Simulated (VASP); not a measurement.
# ZrSeS (P3m1) in VASP: single point with PBEsol

Aim: the single point of ZrSeS with PBEsol.

Program: VASP 6.6.1. These are calculated values, not measurements. Logs are shortened: lines on timing, memory, paths and dates and some standing lists are left out, and cuts for length are marked.

**1. The cell of the first run**

It takes space group P3m1 (No. 156, trigonal). The conventional cell has a = 3.750 Å, b = 3.750 Å, c = 6.235 Å, α = 90.00°, β = 90.00°, γ = 120.00°. Zr (site symmetry 3m) has 3 S at 2.57 Å and 3 Se at 2.70 Å within 3.4 Å. Se (site symmetry 3m) has 3 Zr at 2.70 Å and 6 S at 3.70 to 3.89 Å and 6 Se at 3.75 Å within 3.9 Å. Within 3.4 Å of S (site symmetry 3m) lie 3 Zr at 2.57 Å.

**2. Single point, PBEsol**

File INCAR:

```
  PREC = Accurate
  ENCUT = 500
  EDIFF = 1E-6
  ISMEAR = -1
  SIGMA = 0.02
  LREAL = F
  LASPH = T
  NELM = 120
  ALGO = Normal
  ISIF = 2
  LWAVE = F
  LCHARG = F
  GGA = PS
  NBANDS = 19
  GGA_COMPAT = F
```

File KPOINTS:

```
Automatic mesh
0
Gamma
  6 6 4
```

File POSCAR:

```
ZrSeS
1.0
    3.7500240000      0.0000000000      0.0000000000
   -1.8750120000      3.2476160488      0.0000000000
    0.0000000000      0.0000000000      6.2348210000
Zr Se S
1 1 1
Direct
    0.6666670000      0.3333330000      0.0125100000
    0.3333330000      0.6666670000      0.7533780000
    0.0000000000      0.0000000000      0.2341120000
```

Potentials or basis: VASP PAW PBE potentials, release 64 (Zr_sv, Se, S).

Started as:

```sh
$ cat potpaw_PBE.64/Zr_sv/POTCAR potpaw_PBE.64/Se/POTCAR potpaw_PBE.64/S/POTCAR > POTCAR
$ mpirun -np 1 vasp_std > vasp.out
```

OUTCAR:

```text
PREC = Accurate
   ENCUT = 500
   EDIFF = 1E-6
   ISMEAR = -1
   LREAL = F
   LASPH = T
   NELM = 120
   ISIF = 2
   GGA = PS

 ion  position               nearest neighbor table
   1  0.667  0.333  0.013-   3 2.57   3 2.57   3 2.57   2 2.70   2 2.70   2 2.70
   2  0.333  0.667  0.753-   1 2.70   1 2.70   1 2.70
   3  0.000  0.000  0.234-   1 2.57   1 2.57   1 2.57

  LATTYP: Found a hexagonal cell.
 ALAT       =     3.7500240000
 C/A-ratio  =     1.6626082926

  Lattice vectors:

 A1 = (   3.7500240000,   0.0000000000,   0.0000000000)
 A2 = (  -1.8750120000,   3.2476160488,   0.0000000000)
 A3 = (   0.0000000000,   0.0000000000,   6.2348210000)

Analysis of symmetry for initial positions (statically):
=====================================================================
 Subroutine PRICEL returns:
 Original cell was already a primitive cell.

 Routine SETGRP: Setting up the symmetry group for a
 hexagonal supercell.

 Subroutine GETGRP returns: Found  6 space group operations
 (whereof  6 operations were pure point group operations)
 out of a pool of 24 trial point group operations.

The static configuration has the point symmetry C_3v.

Analysis of symmetry for dynamics (positions and initial velocities):
=====================================================================
 Subroutine PRICEL returns:
 Original cell was already a primitive cell.

 Routine SETGRP: Setting up the symmetry group for a
 hexagonal supercell.

 Subroutine GETGRP returns: Found  6 space group operations
 (whereof  6 operations were pure point group operations)
 out of a pool of 24 trial point group operations.

The dynamic configuration has the point symmetry C_3v.

 Subroutine INISYM returns: Found  6 space group operations
 (whereof  6 operations are pure point group operations),
 and found     1 'primitive' translations

----------------------------------------------------------------------------------------

                                     Primitive cell

  volume of cell :      75.9316

  direct lattice vectors                    reciprocal lattice vectors
     3.750024000  0.000000000  0.000000000     0.266664960  0.153959086  0.000000000
    -1.875012000  3.247616049  0.000000000     0.000000000  0.307918173  0.000000000
[... 79 lines left out ...]
   ICHARG =      2    charge: 1-file 2-atom 10-const
   ISPIN  =      1    spin polarized calculation?
   LNONCOLLINEAR =      F non collinear calculations
   LSORBIT =      F    spin-orbit coupling
   LASPH  =      T    aspherical Exc in radial PAW
   ENCUT  =  500.0 eV  36.75 Ry    6.06 a.u.   6.84  6.84 11.37*2*pi/ulx,y,z
   NELM   =    120;   NELMIN=  2; NELMDL= -5     # of ELM steps
   EDIFF  = 0.1E-05   stopping-criterion for ELM
   LREAL  =      F    real-space projection
   EDIFFG = 0.1E-04   stopping-criterion for IOM
   NSW    =      0    number of steps for IOM
   IBRION =     -1    ionic relax: 0-MD 1-quasi-New 2-CG
   NFREE  =      0    steps in history (QN), initial steepest desc. (CG)
   ISIF   =      2    stress and relaxation
   ISYM   =      2    0-nonsym 1-usesym 2-fastsym
   POTIM  = 0.5000    time-step for ionic-motion
   TEBEG  =    0.0;   TEEND  =   0.0 temperature during run
   PSTRESS=    0.0 pullay stress
   NELECT =      24.0000    total number of electrons
   NUPDOWN=      -1.0000    fix difference up-down
   EMIN   =  10.00;   EMAX   =-10.00  energy-range for DOS
   EFERMI =   0.00;   METHOD = LEGACY
   ISMEAR =    -1;   SIGMA  =   0.02  broadening in eV -4-tet -1-fermi 0-gaus
   EFERMI_NEDOS =   21; number of points for ismear=-14 and -15
   IALGO  =     38    algorithm
   IMIX   =      4    mixing-type and parameters
     AMIX     =   0.40;   BMIX     =  1.00
     AMIX_MAG =   1.60;   BMIX_MAG =  1.00
  volume/ion in A,a.u.               =      25.31       170.80
  Fermi-wavevector in a.u.,A,eV,Ry     =   1.115161  2.107349 16.919996  1.243585
  Thomas-Fermi vector in A             =   2.251763
   LORBIT       =      0    0 simple, 1 ext, 2 COOP (PROOUT), +10 PAW based schemes
   GGA     = PS    functional components
   LHFCALC =     F    Hartree Fock is set to
   AEXX    =    0.0000 exact exchange contribution
   IVDW    =     0    specifies the selected vdW correction
   LEPSILON=     F    determine dielectric tensor
   LRPA    =     F    only Hartree local field effects (RPA)
 non-spin polarized calculation
  energy-cutoff  :      500.00
  volume of cell :       75.93
 maximum number of plane-waves:      1943
   NGX = 13   NGY = 13   NGZ = 23

 number of electron      24.0000000 magnetization

 Free energy of the ion-electron system (eV)
  ---------------------------------------------------
  ext. energy  EPLUGINS =         0.00000000
  ---------------------------------------------------
  free energy    TOTEN  =       -21.64746036 eV

  energy without entropy =      -21.64746035  energy(sigma->0) =      -21.64746036

 E-fermi :   4.2456     XC(G=0):  -9.4483

 val. band max:        3.9427045820   @ k =   0.0000   0.0000   0.0000
 cond. band min:       4.5538091088   @ k =   0.5000   0.0000   0.5000
 fundamental gap:      0.6111045268
 Fermi energy:         4.2455801746

 k-point     1 :       0.0000    0.0000    0.0000
  band No.  band energies     occupation
      1     -45.2607      2.00000
      2     -23.3439      2.00000
      3     -23.2162      2.00000
      4     -23.2162      2.00000
      5      -8.9683      2.00000
      6      -7.7088      2.00000
[... 505 lines left out ...]
      6      -7.7104      2.00000
[... 11 lines left out ...]
     18      11.5685      0.00000
     19      11.6521      0.00000

------------------------ aborting loop because EDIFF is reached ----------------------------------------

  FORCE on cell =-STRESS in cart. coord.  units (eV):
  Direction    XX          YY          ZZ          XY          YZ          ZX
  --------------------------------------------------------------------------------------
  -------------------------------------------------------------------------------------
  Total       -1.3150958     -1.3150958     -0.6101986      0.0000000     -0.0000000     -0.0000000
  in kB      -27.7488668    -27.7488668    -12.8753500      0.0000000     -0.0000000     -0.0000000
  external PRESSURE =     -22.7910279 kB  Pullay stress =       0.0000000 kB

 VOLUME and BASIS-vectors are now :
 -----------------------------------------------------------------------------
  energy-cutoff  :      500.00
  volume of cell :       75.93
      direct lattice vectors                 reciprocal lattice vectors
     3.750024000  0.000000000  0.000000000     0.266664960  0.153959086  0.000000000
    -1.875012000  3.247616049  0.000000000     0.000000000  0.307918173  0.000000000
     0.000000000  0.000000000  6.234821000     0.000000000  0.000000000  0.160389528

 POSITION                                       TOTAL-FORCE (eV/Angst)
 -----------------------------------------------------------------------------------
      1.87501      1.08254      0.07800        -0.000000     -0.000000      0.085408
     -0.00000      2.16508      4.69718        -0.000000      0.000000      0.079022
      0.00000      0.00000      1.45965         0.000000     -0.000000     -0.164430
 -----------------------------------------------------------------------------------
    total drift:                               -0.002613      0.001509      0.000442

  FREE ENERGIE OF THE ION-ELECTRON SYSTEM (eV)
  ---------------------------------------------------
  free  energy   TOTEN  =       -21.6474603588 eV

  energy  without entropy=      -21.6474603532  energy(sigma->0) =      -21.64746036
```

Run time: 35 s. Hardware: 1 thread of Intel Xeon (Emerald Rapids), shared host; peak memory 0.2 GiB.

Results:

```
Free energy            : -21.6475 eV
Pressure               : -2.3 GPa
Largest force          : 0.164 eV/Å
Band gap on the k mesh : 0.61 eV (least direct gap 1.21 eV)
```

Forces on the atoms (eV/Å):
```
Zr   0.000  0.000  0.085
Se   0.000  0.000  0.079
S    0.000  0.000 -0.164
```

Stress tensor (GPa, compression positive):
```
-2.77  0.00  0.00
 0.00 -2.77  0.00
 0.00  0.00 -1.29
```

Caveat: semilocal functionals underestimate gaps, and a narrow one can read as zero; the PAW data sets were made with another functional, which shifts forces and pressure a little; this functional lacks dispersion, which binds layers or chains, so the pressure and a relaxed spacing across them are unreliable.
